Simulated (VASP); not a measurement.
# GaNi3 (Pm-3m) in VASP: a series of runs

GaNi3 is run at these levels: PBEsol; tasks: single point.

Program: VASP 6.6.1. These are calculated values, not measurements. Logs are shortened: lines on timing, memory, paths and dates and some standing lists are left out, and cuts for length are marked.

**1. The cell of the first run**

It takes space group Pm-3m (No. 221, cubic). The conventional cell has a = 3.537 Å, b = 3.537 Å, c = 3.537 Å, α = 90.00°, β = 90.00°, γ = 90.00°. Ga (site symmetry m-3m) has 12 Ni at 2.50 Å within 3.3 Å. Within 3.3 Å of Ni (site symmetry 4/mmm) lie 4 Ga at 2.50 Å and 8 Ni at 2.50 Å.

**2. Single point, PBEsol, collinear spin, ferromagnetic start**

INCAR reads:

```
SYSTEM = GaNi3
ALGO = Normal
EDIFF = 1E-6
ENCUT = 520
GGA = PS
ISIF = 2
ISMEAR = -1
ISPIN = 2
LASPH = .TRUE.
LCHARG = .FALSE.
LMAXMIX = 4
LORBIT = 11
LREAL = .FALSE.
LWAVE = .FALSE.
MAGMOM = 0 1.5 1.5 1.5
NBANDS = 34
NELM = 150
PREC = Accurate
SIGMA = 0.1
```

KPOINTS reads:

```
k-points
0
G
  7 7 7
  0 0 0
```

POSCAR reads:

```
GaNi3
1.0
    3.5365384200      0.0000000000      0.0000000000
    0.0000000000      3.5365384200      0.0000000000
    0.0000000000      0.0000000000      3.5365384200
Ga Ni
1 3
Direct
    0.0000000000      0.0000000000      0.0000000000
    0.5000000000      0.0000000000      0.5000000000
    0.0000000000      0.5000000000      0.5000000000
    0.5000000000      0.5000000000      0.0000000000
```

Potentials or basis: VASP PAW PBE potentials, release 64 (Ga_d, Ni).

Command:

```bash
$ cat potpaw_PBE.64/Ga_d/POTCAR potpaw_PBE.64/Ni/POTCAR > POTCAR
$ mpirun -np 1 vasp_std > vasp.out
```

OUTCAR:

```text
SYSTEM = GaNi3
   EDIFF = 1E-6
   ENCUT = 520
   GGA = PS
   ISIF = 2
   ISMEAR = -1
   ISPIN = 2
   LASPH = .TRUE.
   LORBIT = 11
   LREAL = .FALSE.
   NELM = 150
   PREC = Accurate

 ion  position               nearest neighbor table
   1  0.000  0.000  0.000-   2 2.50   3 2.50   4 2.50   2 2.50   3 2.50   3 2.50   4 2.50   3 2.50
                             2 2.50   4 2.50   2 2.50   4 2.50
   2  0.500  0.000  0.500-   1 2.50   3 2.50   4 2.50   1 2.50   4 2.50   3 2.50   4 2.50   4 2.50
                             1 2.50   3 2.50   1 2.50   3 2.50
   3  0.000  0.500  0.500-   1 2.50   2 2.50   4 2.50   1 2.50   4 2.50   1 2.50   2 2.50   1 2.50
                             2 2.50   4 2.50   4 2.50   2 2.50
   4  0.500  0.500  0.000-   1 2.50   2 2.50   3 2.50   2 2.50   3 2.50   1 2.50   2 2.50   2 2.50
                             1 2.50   3 2.50   3 2.50   1 2.50

  LATTYP: Found a simple cubic cell.
 ALAT       =     3.5365384200

  Lattice vectors:

 A1 = (   3.5365384200,   0.0000000000,   0.0000000000)
 A2 = (   0.0000000000,   3.5365384200,   0.0000000000)
 A3 = (   0.0000000000,   0.0000000000,   3.5365384200)

Analysis of symmetry for initial positions (statically):
=====================================================================
 Subroutine PRICEL returns:
 Original cell was already a primitive cell.

 Routine SETGRP: Setting up the symmetry group for a
 simple cubic supercell.

 Subroutine GETGRP returns: Found 48 space group operations
 (whereof 48 operations were pure point group operations)
 out of a pool of 48 trial point group operations.

The static configuration has the point symmetry O_h .

Analysis of symmetry for dynamics (positions and initial velocities):
=====================================================================
 Subroutine PRICEL returns:
 Original cell was already a primitive cell.

 Routine SETGRP: Setting up the symmetry group for a
 simple cubic supercell.

 Subroutine GETGRP returns: Found 48 space group operations
 (whereof 48 operations were pure point group operations)
 out of a pool of 48 trial point group operations.

The dynamic configuration has the point symmetry O_h .

Analysis of structural, dynamic, and magnetic symmetry:
=====================================================================
 Subroutine PRICEL returns:
 Original cell was already a primitive cell.

 Routine SETGRP: Setting up the symmetry group for a
 simple cubic supercell.

 Subroutine GETGRP returns: Found 48 space group operations
 (whereof 48 operations were pure point group operations)
 out of a pool of 48 trial point group operations.

The overall configuration has the point symmetry O_h .

 Subroutine INISYM returns: Found 48 space group operations
 (whereof 48 operations are pure point group operations),
 and found     1 'primitive' translations

----------------------------------------------------------------------------------------

                                     Primitive cell

  volume of cell :      44.2319

  direct lattice vectors                    reciprocal lattice vectors
     3.536538420  0.000000000  0.000000000     0.282762374  0.000000000  0.000000000
     0.000000000  3.536538420  0.000000000     0.000000000  0.282762374  0.000000000
     0.000000000  0.000000000  3.536538420     0.000000000  0.000000000  0.282762374

  length of vectors
     3.536538420  3.536538420  3.536538420     0.282762374  0.282762374  0.282762374

  position of ions in fractional coordinates (direct lattice)
     0.000000000  0.000000000  0.000000000
     0.500000000  0.000000000  0.500000000
     0.000000000  0.500000000  0.500000000
     0.500000000  0.500000000  0.000000000

  ion indices of the primitive-cell ions
   primitive index   ion index
                 1           1
                 2           2
                 3           3
                 4           4

----------------------------------------------------------------------------------------

 KPOINTS: k-points

Automatic generation of k-mesh.
 Grid dimensions read from file:
 generate k-points for:    7    7    7

 Generating k-lattice:

  Cartesian coordinates                     Fractional coordinates (reciprocal lattice)
     0.040394625  0.000000000  0.000000000     0.142857143  0.000000000  0.000000000
     0.000000000  0.040394625  0.000000000     0.000000000  0.142857143  0.000000000
     0.000000000  0.000000000  0.040394625     0.000000000  0.000000000  0.142857143

  Length of vectors
     0.040394625  0.040394625  0.040394625

  Shift w.r.t. Gamma in fractional coordinates (k-lattice)
     0.000000000  0.000000000  0.000000000

 Subroutine IBZKPT returns following result:
 ===========================================

 Found     20 irreducible k-points:

 Following reciprocal coordinates:
            Coordinates               Weight
  0.000000  0.000000  0.000000      1.000000
  0.142857  0.000000  0.000000      6.000000
  0.285714  0.000000  0.000000      6.000000
  0.428571  0.000000  0.000000      6.000000
  0.142857  0.142857  0.000000     12.000000
  0.285714  0.142857  0.000000     24.000000
[... 12 lines left out ...]
  0.428571  0.428571  0.285714     24.000000
  0.428571  0.428571  0.428571      8.000000
   k-points           NKPTS =     20   k-points in BZ     NKDIM =     20   number of bands    NBANDS=     34
   number of dos      NEDOS =    301   number of ions     NIONS =      4
   total plane-waves  NPLWV =  21952
   dimension x,y,z NGX =    28 NGY =   28 NGZ =   28
   dimension x,y,z NGXF=    56 NGYF=   56 NGZF=   56
   ions per type =               1   3
   NGX,Y,Z   is equivalent  to a cutoff of  13.16, 13.16, 13.16 a.u.
   NGXF,Y,Z  is equivalent  to a cutoff of  26.32, 26.32, 26.32 a.u.
 SYSTEM =  GaNi3
   PREC   = accura    normal or accurate (medium, high low for compatibility)
   ISTART =      0    job   : 0-new  1-cont  2-samecut
   ICHARG =      2    charge: 1-file 2-atom 10-const
   ISPIN  =      2    spin polarized calculation?
   LNONCOLLINEAR =      F non collinear calculations
   LSORBIT =      F    spin-orbit coupling
   LASPH  =      T    aspherical Exc in radial PAW
   ENCUT  =  520.0 eV  38.22 Ry    6.18 a.u.   6.58  6.58  6.58*2*pi/ulx,y,z
   NELM   =    150;   NELMIN=  2; NELMDL= -5     # of ELM steps
   EDIFF  = 0.1E-05   stopping-criterion for ELM
   LREAL  =      F    real-space projection
   EDIFFG = 0.1E-04   stopping-criterion for IOM
   NSW    =      0    number of steps for IOM
   IBRION =     -1    ionic relax: 0-MD 1-quasi-New 2-CG
   NFREE  =      0    steps in history (QN), initial steepest desc. (CG)
   ISIF   =      2    stress and relaxation
   ISYM   =      2    0-nonsym 1-usesym 2-fastsym
   POTIM  = 0.5000    time-step for ionic-motion
   TEBEG  =    0.0;   TEEND  =   0.0 temperature during run
   PSTRESS=    0.0 pullay stress
   NELECT =      43.0000    total number of electrons
   NUPDOWN=      -1.0000    fix difference up-down
   EMIN   =  10.00;   EMAX   =-10.00  energy-range for DOS
   EFERMI =   0.00;   METHOD = LEGACY
   ISMEAR =    -1;   SIGMA  =   0.10  broadening in eV -4-tet -1-fermi 0-gaus
   EFERMI_NEDOS =   21; number of points for ismear=-14 and -15
   IALGO  =     38    algorithm
   IMIX   =      4    mixing-type and parameters
     AMIX     =   0.40;   BMIX     =  1.00
     AMIX_MAG =   1.60;   BMIX_MAG =  1.00
  volume/ion in A,a.u.               =      11.06        74.62
  Fermi-wavevector in a.u.,A,eV,Ry     =   1.621758  3.064677 35.784651  2.630098
  Thomas-Fermi vector in A             =   2.715482
   LORBIT       =     11    0 simple, 1 ext, 2 COOP (PROOUT), +10 PAW based schemes
   GGA     = PS    functional components
   LHFCALC =     F    Hartree Fock is set to
   AEXX    =    0.0000 exact exchange contribution
   IVDW    =     0    specifies the selected vdW correction
   LEPSILON=     F    determine dielectric tensor
   LRPA    =     F    only Hartree local field effects (RPA)
 spin polarized calculation
  energy-cutoff  :      520.00
  volume of cell :       44.23
 maximum number of plane-waves:      1213
 NGX is ok and might be reduce to    28
   NGX = 13   NGY = 13   NGZ = 13

 number of electron      43.0000004 magnetization       0.1368820

 Free energy of the ion-electron system (eV)
  ---------------------------------------------------
  ext. energy  EPLUGINS =         0.00000000
  ---------------------------------------------------
  free energy    TOTEN  =       -23.11729721 eV

  energy without entropy =      -22.96620111  energy(sigma->0) =      -23.04174916

 E-fermi :   9.3055     XC(G=0): -13.5370

 val. band max:        9.2996754413   @ k =   0.4286   0.4286   0.4286
 cond. band min:       9.3165088417   @ k =   0.1429   0.1429   0.0000
 fundamental gap:      0.0168334005
 Fermi energy:         9.3055134648

 spin component 1

 k-point     1 :       0.0000    0.0000    0.0000
  band No.  band energies     occupation
      1      -5.1287      1.00000
      2      -5.1287      1.00000
      3      -5.0600      1.00000
      4      -5.0600      1.00000
      5      -5.0600      1.00000
      6      -1.5433      1.00000
[... 709 lines left out ...]
     32      29.7845      0.00000
     33      30.0023      0.00000
 Fermi energy:         9.3055134648

 spin component 2

 k-point     1 :       0.0000    0.0000    0.0000
  band No.  band energies     occupation
      1      -5.1294      1.00000
      2      -5.1294      1.00000
      3      -5.0608      1.00000
      4      -5.0608      1.00000
      5      -5.0608      1.00000
      6      -1.5460      1.00000
[... 709 lines left out ...]
     32      29.7791      0.00000
     33      30.0032      0.00000
 [bands above 33 left out]

------------------------ aborting loop because EDIFF is reached ----------------------------------------

  FORCE on cell =-STRESS in cart. coord.  units (eV):
  Direction    XX          YY          ZZ          XY          YZ          ZX
  --------------------------------------------------------------------------------------
  -------------------------------------------------------------------------------------
  Total       -0.2957976     -0.2957976     -0.2957976      0.0000000     -0.0000000     -0.0000000
  in kB      -10.7144539    -10.7144539    -10.7144539      0.0000000     -0.0000000     -0.0000000
  external PRESSURE =     -10.7144539 kB  Pullay stress =       0.0000000 kB

 VOLUME and BASIS-vectors are now :
 -----------------------------------------------------------------------------
  energy-cutoff  :      520.00
  volume of cell :       44.23
      direct lattice vectors                 reciprocal lattice vectors
     3.536538420  0.000000000  0.000000000     0.282762374  0.000000000  0.000000000
     0.000000000  3.536538420  0.000000000     0.000000000  0.282762374  0.000000000
     0.000000000  0.000000000  3.536538420     0.000000000  0.000000000  0.282762374

 POSITION                                       TOTAL-FORCE (eV/Angst)
 -----------------------------------------------------------------------------------
      0.00000      0.00000      0.00000         0.000000      0.000000      0.000000
      1.76827      0.00000      1.76827         0.000000      0.000000      0.000000
      0.00000      1.76827      1.76827         0.000000      0.000000      0.000000
      1.76827      1.76827      0.00000         0.000000      0.000000      0.000000
 -----------------------------------------------------------------------------------
    total drift:                                0.000000      0.000000      0.000000

  FREE ENERGIE OF THE ION-ELECTRON SYSTEM (eV)
  ---------------------------------------------------
  free  energy   TOTEN  =       -23.1172972069 eV

  energy  without entropy=      -22.9662011084  energy(sigma->0) =      -23.04174916

 total charge

# of ion       s       p       d       tot
------------------------------------------
    1        0.878   0.885  10.060  11.823
    2        0.485   0.524   8.397   9.406
    3        0.485   0.524   8.397   9.406
    4        0.485   0.524   8.397   9.406
--------------------------------------------------
tot          2.332   2.456  35.252  40.040

 magnetization (x)

# of ion       s       p       d       tot
------------------------------------------
    1        0.000  -0.003  -0.001  -0.003
    2       -0.000  -0.001   0.049   0.048
    3       -0.000  -0.001   0.049   0.048
    4       -0.000  -0.001   0.049   0.048
--------------------------------------------------
tot         -0.001  -0.007   0.148   0.140
```

It took 1.9 min on 1 thread of AMD EPYC 7R43 (Zen 3), shared host; peak memory 0.16 GiB.

Results:

* Free energy: -23.1173 eV
* Pressure: -1.1 GPa
* Net moment: 0.14 μB per cell
* Site moments: Ga -0.00; Ni +0.05 μB
* Valence electrons inside the program's atomic spheres: Ga 11.82; Ni 9.41

Levels at points of the mesh, in eV from the Fermi level:
Spin up:
```csv
k point,band 19,band 20,band 21,band 22,band 23,band 24,band 25,band 26
"(0.00, 0.00, 0.00)",0.12,0.12,0.12,0.55,0.55,0.55,6.09,7.62
```
Spin down:
| k point | band 17 | band 18 | band 19 | band 20 | band 21 | band 22 | band 23 | band 24 | band 25 | band 26 |
| --- | --- | --- | --- | --- | --- | --- | --- | --- | --- | --- |
| (0.00, 0.00, 0.00) | -0.40 | -0.07 | 0.20 | 0.20 | 0.20 | 0.55 | 0.55 | 0.55 | 6.10 | 7.64 |

Caveat: the starting moments collapsed, and a magnetic state may lie lower; the PAW data sets were made with another functional, which shifts forces and pressure a little.

**3. Single point, PBEsol, collinear spin, ferromagnetic start**

INCAR reads:

```
ALGO = Normal
EDIFF = 1E-6
ENCUT = 520
GGA = PS
ISIF = 2
ISMEAR = -1
ISPIN = 2
LASPH = True
LCHARG = False
LMAXMIX = 4
LORBIT = 11
LREAL = False
LWAVE = False
MAGMOM = 0 1.5 1.5 1.5
NBANDS = 34
NELM = 150
PREC = Accurate
SIGMA = 0.1
```

KPOINTS reads:

```
k-points
0
Gamma
  7 7 7
```

POSCAR is that of step 2.

Potentials or basis: VASP PAW PBE potentials, release 64 (Ga_d, Ni).

Command:

```bash
$ cat potpaw_PBE.64/Ga_d/POTCAR potpaw_PBE.64/Ni/POTCAR > POTCAR
$ mpirun -np 1 vasp_std > vasp.out
```

It took 1.8 min on 1 thread of AMD EPYC 7R43 (Zen 3), shared host; peak memory 0.16 GiB.

Results (log left out):

```yaml
Free_energy: -23.1173 eV
Pressure: -1.1 GPa
Net_moment: 0.14 μB per cell
Site_moments: Ga -0.00; Ni +0.05 μB
Valence_electrons_inside_the_program's_atomic_spheres: Ga 11.82; Ni 9.41
```

Levels at points of the mesh, in eV from the Fermi level:
Spin up:
| k point | band 19 | band 20 | band 21 | band 22 | band 23 | band 24 | band 25 | band 26 |
| --- | --- | --- | --- | --- | --- | --- | --- | --- |
| (0.00, 0.00, 0.00) | 0.12 | 0.12 | 0.12 | 0.55 | 0.55 | 0.55 | 6.09 | 7.62 |
Spin down:
| k point | band 18 | band 19 | band 20 | band 21 | band 22 | band 23 | band 24 | band 25 |
| --- | --- | --- | --- | --- | --- | --- | --- | --- |
| (0.00, 0.00, 0.00) | -0.07 | 0.20 | 0.20 | 0.20 | 0.55 | 0.55 | 0.55 | 6.10 |

Caveat: the starting moments collapsed, and a magnetic state may lie lower; the PAW data sets were made with another functional, which shifts forces and pressure a little.
